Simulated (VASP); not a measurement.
# Na3Li (Pm-3m) in VASP: single point with PBE

Aim: the single point of Na3Li with PBE.

Everything below comes from runs of VASP 6.6.1. Logs are shortened: lines on timing, memory, paths and dates and some standing lists are left out, and cuts for length are marked.

**1. The cell of the first run**

It takes space group Pm-3m (No. 221, cubic). Conventional cell: a = 5.589 Å, b = 5.589 Å, c = 5.589 Å, α = 90.00°, β = 90.00°, γ = 90.00°. Within 5.2 Å of Na (site symmetry 4/mmm) lie 8 Na at 3.95 Å and 4 Li at 3.95 Å. Li (site symmetry m-3m) has 12 Na at 3.95 Å within 5.2 Å.

**2. Single point, PBE (K replaced by Na, lengths x 0.910, strained)**

INCAR

```
SYSTEM = Na3Li
  PREC = Accurate
  ENCUT = 520
  EDIFF = 1E-6
  ISMEAR = 0
  SIGMA = 0.1
  LREAL = .FALSE.
  LASPH = .TRUE.
  NELM = 100
  ALGO = Normal
  ISIF = 2
  LWAVE = .FALSE.
  LCHARG = .FALSE.
  GGA = PE
  NBANDS = 20
```

KPOINTS

```
regular mesh
0
G
  4 4 4
  0 0 0
```

POSCAR

```
Na3Li
1.0
    5.5889049342      0.0000000000      0.0000000000
    0.0000000000      5.5889049342      0.0000000000
    0.0000000000      0.0000000000      5.5889049342
Na Li
3 1
Direct
    0.0000000000      0.5000000000      0.5000000000
    0.5000000000      0.0000000000      0.5000000000
    0.5000000000      0.5000000000      0.0000000000
    0.0000000000      0.0000000000      0.0000000000
```

Potentials or basis: VASP PAW PBE potentials, release 64 (Na_pv, Li_sv).

Started as:

```bash
> cat potpaw_PBE.64/Na_pv/POTCAR potpaw_PBE.64/Li_sv/POTCAR > POTCAR
> mpirun -np 1 vasp_std > vasp.out
```

OUTCAR:

```text
SYSTEM = Na3Li
   PREC = Accurate
   ENCUT = 520
   EDIFF = 1E-6
   ISMEAR = 0
   LREAL = .FALSE.
   LASPH = .TRUE.
   NELM = 100
   ISIF = 2
   GGA = PE

 ion  position               nearest neighbor table
   1  0.000  0.500  0.500-
   2  0.500  0.000  0.500-
   3  0.500  0.500  0.000-
   4  0.000  0.000  0.000-

  LATTYP: Found a simple cubic cell.
 ALAT       =     5.5889049342

  Lattice vectors:

 A1 = (   5.5889049342,   0.0000000000,   0.0000000000)
 A2 = (   0.0000000000,   5.5889049342,   0.0000000000)
 A3 = (   0.0000000000,   0.0000000000,   5.5889049342)

Analysis of symmetry for initial positions (statically):
=====================================================================
 Subroutine PRICEL returns:
 Original cell was already a primitive cell.

 Routine SETGRP: Setting up the symmetry group for a
 simple cubic supercell.

 Subroutine GETGRP returns: Found 48 space group operations
 (whereof 48 operations were pure point group operations)
 out of a pool of 48 trial point group operations.

The static configuration has the point symmetry O_h .

Analysis of symmetry for dynamics (positions and initial velocities):
=====================================================================
 Subroutine PRICEL returns:
 Original cell was already a primitive cell.

 Routine SETGRP: Setting up the symmetry group for a
 simple cubic supercell.

 Subroutine GETGRP returns: Found 48 space group operations
 (whereof 48 operations were pure point group operations)
 out of a pool of 48 trial point group operations.

The dynamic configuration has the point symmetry O_h .

 Subroutine INISYM returns: Found 48 space group operations
 (whereof 48 operations are pure point group operations),
 and found     1 'primitive' translations

----------------------------------------------------------------------------------------

                                     Primitive cell

  volume of cell :     174.5742

  direct lattice vectors                    reciprocal lattice vectors
     5.588904934  0.000000000  0.000000000     0.178925928  0.000000000  0.000000000
     0.000000000  5.588904934  0.000000000     0.000000000  0.178925928  0.000000000
     0.000000000  0.000000000  5.588904934     0.000000000  0.000000000  0.178925928

  length of vectors
     5.588904934  5.588904934  5.588904934     0.178925928  0.178925928  0.178925928

  position of ions in fractional coordinates (direct lattice)
     0.000000000  0.500000000  0.500000000
     0.500000000  0.000000000  0.500000000
     0.500000000  0.500000000  0.000000000
     0.000000000  0.000000000  0.000000000

  ion indices of the primitive-cell ions
   primitive index   ion index
                 1           1
                 2           2
                 3           3
                 4           4

----------------------------------------------------------------------------------------

 KPOINTS: regular mesh

Automatic generation of k-mesh.
 Grid dimensions read from file:
 generate k-points for:    4    4    4

 Generating k-lattice:

  Cartesian coordinates                     Fractional coordinates (reciprocal lattice)
     0.044731482  0.000000000  0.000000000     0.250000000  0.000000000  0.000000000
     0.000000000  0.044731482  0.000000000     0.000000000  0.250000000  0.000000000
     0.000000000  0.000000000  0.044731482     0.000000000  0.000000000  0.250000000

  Length of vectors
     0.044731482  0.044731482  0.044731482

  Shift w.r.t. Gamma in fractional coordinates (k-lattice)
     0.000000000  0.000000000  0.000000000

 Subroutine IBZKPT returns following result:
 ===========================================

 Found     10 irreducible k-points:

 Following reciprocal coordinates:
            Coordinates               Weight
  0.000000  0.000000  0.000000      1.000000
  0.250000  0.000000  0.000000      6.000000
  0.500000  0.000000  0.000000      3.000000
  0.250000  0.250000  0.000000     12.000000
  0.500000  0.250000  0.000000     12.000000
  0.500000  0.500000  0.000000      3.000000
  0.250000  0.250000  0.250000      8.000000
  0.500000  0.250000  0.250000     12.000000
  0.500000  0.500000  0.250000      6.000000
  0.500000  0.500000  0.500000      1.000000
   k-points           NKPTS =     10   k-points in BZ     NKDIM =     10   number of bands    NBANDS=     20
   number of dos      NEDOS =    301   number of ions     NIONS =      4
   total plane-waves  NPLWV =  74088
   dimension x,y,z NGX =    42 NGY =   42 NGZ =   42
   dimension x,y,z NGXF=    84 NGYF=   84 NGZF=   84
   ions per type =               3   1
   NGX,Y,Z   is equivalent  to a cutoff of  12.49, 12.49, 12.49 a.u.
   NGXF,Y,Z  is equivalent  to a cutoff of  24.99, 24.99, 24.99 a.u.
 SYSTEM =  Na3Li
   PREC   = accura    normal or accurate (medium, high low for compatibility)
   ISTART =      0    job   : 0-new  1-cont  2-samecut
   ICHARG =      2    charge: 1-file 2-atom 10-const
   ISPIN  =      1    spin polarized calculation?
   LNONCOLLINEAR =      F non collinear calculations
   LSORBIT =      F    spin-orbit coupling
   LASPH  =      T    aspherical Exc in radial PAW
   ENCUT  =  520.0 eV  38.22 Ry    6.18 a.u.  10.39 10.39 10.39*2*pi/ulx,y,z
   NELM   =    100;   NELMIN=  2; NELMDL= -5     # of ELM steps
   EDIFF  = 0.1E-05   stopping-criterion for ELM
   LREAL  =      F    real-space projection
   EDIFFG = 0.1E-04   stopping-criterion for IOM
   NSW    =      0    number of steps for IOM
   IBRION =     -1    ionic relax: 0-MD 1-quasi-New 2-CG
   NFREE  =      0    steps in history (QN), initial steepest desc. (CG)
   ISIF   =      2    stress and relaxation
   ISYM   =      2    0-nonsym 1-usesym 2-fastsym
   POTIM  = 0.5000    time-step for ionic-motion
   TEBEG  =    0.0;   TEEND  =   0.0 temperature during run
   PSTRESS=    0.0 pullay stress
   NELECT =      24.0000    total number of electrons
   NUPDOWN=      -1.0000    fix difference up-down
   EMIN   =  10.00;   EMAX   =-10.00  energy-range for DOS
   EFERMI =   0.00;   METHOD = LEGACY
   ISMEAR =     0;   SIGMA  =   0.10  broadening in eV -4-tet -1-fermi 0-gaus
   EFERMI_NEDOS =   21; number of points for ismear=-14 and -15
   IALGO  =     38    algorithm
   IMIX   =      4    mixing-type and parameters
     AMIX     =   0.40;   BMIX     =  1.00
     AMIX_MAG =   1.60;   BMIX_MAG =  1.00
  volume/ion in A,a.u.               =      43.64       294.52
  Fermi-wavevector in a.u.,A,eV,Ry     =   0.844926  1.596678  9.713192  0.713899
  Thomas-Fermi vector in A             =   1.960032
   LORBIT       =      0    0 simple, 1 ext, 2 COOP (PROOUT), +10 PAW based schemes
   GGA     = PE    functional components
   LHFCALC =     F    Hartree Fock is set to
   AEXX    =    0.0000 exact exchange contribution
   IVDW    =     0    specifies the selected vdW correction
   LEPSILON=     F    determine dielectric tensor
   LRPA    =     F    only Hartree local field effects (RPA)
 non-spin polarized calculation
 Gauss-broadening in eV      SIGMA  =   0.10
  energy-cutoff  :      520.00
  volume of cell :      174.57
 maximum number of plane-waves:      4713
 NGX is ok and might be reduce to    42
   NGX = 21   NGY = 21   NGZ = 21

 number of electron      23.9999942 magnetization

 Free energy of the ion-electron system (eV)
  ---------------------------------------------------
  ext. energy  EPLUGINS =         0.00000000
  ---------------------------------------------------
  free energy    TOTEN  =        -5.38941042 eV

  energy without entropy =       -5.37477880  energy(sigma->0) =       -5.38209461

 E-fermi :  -0.3124     XC(G=0):  -5.9262

 val. band max:       -0.4459302851   @ k =   0.5000   0.5000   0.2500
 cond. band min:      -0.2870738974   @ k =   0.2500   0.2500   0.0000
 fundamental gap:      0.1588563877
 Fermi energy:        -0.3124359113

 k-point     1 :       0.0000    0.0000    0.0000
  band No.  band energies     occupation
      1     -48.2904      2.00000
      2     -25.3347      2.00000
      3     -25.3347      2.00000
      4     -25.3347      2.00000
      5     -25.3216      2.00000
      6     -25.3216      2.00000
[... 12 lines left out ...]
     19       5.1716      0.00000
     20       5.1716      0.00000

 k-point     2 :       0.2500    0.0000    0.0000
  band No.  band energies     occupation
      1     -48.2904      2.00000
      2     -25.3339      2.00000
      3     -25.3339      2.00000
      4     -25.3332      2.00000
      5     -25.3220      2.00000
      6     -25.3220      2.00000
[... 12 lines left out ...]
     19       3.9549      0.00000
     20       4.4007      0.00000

 k-point     3 :       0.5000    0.0000    0.0000
  band No.  band energies     occupation
      1     -48.2904      2.00000
      2     -25.3330      2.00000
      3     -25.3330      2.00000
      4     -25.3312      2.00000
      5     -25.3236      2.00000
      6     -25.3226      2.00000
[... 12 lines left out ...]
     19       3.4848      0.00000
     20       3.7242      0.00000

 k-point     4 :       0.2500    0.2500    0.0000
  band No.  band energies     occupation
      1     -48.2904      2.00000
      2     -25.3352      2.00000
      3     -25.3331      2.00000
      4     -25.3304      2.00000
      5     -25.3248      2.00000
      6     -25.3221      2.00000
[... 107 lines left out ...]
 k-point     9 :       0.5000    0.5000    0.2500
  band No.  band energies     occupation
      1     -48.2904      2.00000
      2     -25.3399      2.00000
      3     -25.3280      2.00000
      4     -25.3278      2.00000
      5     -25.3264      2.00000
      6     -25.3264      2.00000
[... 12 lines left out ...]
     19       5.8759      0.00000
     20       6.3536      0.00000

 k-point    10 :       0.5000    0.5000    0.5000
  band No.  band energies     occupation
      1     -48.2904      2.00000
      2     -25.3420      2.00000
      3     -25.3280      2.00000
      4     -25.3280      2.00000
      5     -25.3280      2.00000
      6     -25.3258      2.00000
[... 12 lines left out ...]
     19       7.5528      0.00000
     20       7.5528      0.00000

------------------------ aborting loop because EDIFF is reached ----------------------------------------

  FORCE on cell =-STRESS in cart. coord.  units (eV):
  Direction    XX          YY          ZZ          XY          YZ          ZX
  --------------------------------------------------------------------------------------
  -------------------------------------------------------------------------------------
  Total       -1.6192952     -1.6192952     -1.6192952     -0.0000000      0.0000000     -0.0000000
  in kB      -14.8612878    -14.8612878    -14.8612878     -0.0000000      0.0000000     -0.0000000
  external PRESSURE =     -14.8612878 kB  Pullay stress =       0.0000000 kB

 VOLUME and BASIS-vectors are now :
 -----------------------------------------------------------------------------
  energy-cutoff  :      520.00
  volume of cell :      174.57
      direct lattice vectors                 reciprocal lattice vectors
     5.588904934  0.000000000  0.000000000     0.178925928  0.000000000  0.000000000
     0.000000000  5.588904934  0.000000000     0.000000000  0.178925928  0.000000000
     0.000000000  0.000000000  5.588904934     0.000000000  0.000000000  0.178925928

 POSITION                                       TOTAL-FORCE (eV/Angst)
 -----------------------------------------------------------------------------------
      0.00000      2.79445      2.79445         0.000000      0.000000      0.000000
      2.79445      0.00000      2.79445         0.000000      0.000000      0.000000
      2.79445      2.79445      0.00000         0.000000      0.000000      0.000000
      0.00000      0.00000      0.00000         0.000000      0.000000      0.000000
 -----------------------------------------------------------------------------------
    total drift:                                0.000000     -0.000000     -0.000000

  FREE ENERGIE OF THE ION-ELECTRON SYSTEM (eV)
  ---------------------------------------------------
  free  energy   TOTEN  =        -5.3894104196 eV

  energy  without entropy=       -5.3747787972  energy(sigma->0) =       -5.38209461
```

Run time: 20 s. Hardware: 1 thread of Intel Xeon Platinum 8488C (Sapphire Rapids), shared host; peak memory 0.25 GiB.

Results:

```yaml
Free_energy: -5.3894 eV
Band_gap_on_the_k_mesh: zero (bands 12 and 13 overlap by 1.87 eV)
```

Caveat: the cell differs from its parent crystal (K replaced by Na, lengths x 0.910, strained); the cutoff is under 1.25 times the usual one of these potentials, so pressure, stress and relaxed cells hold a basis-set (Pulay) error.
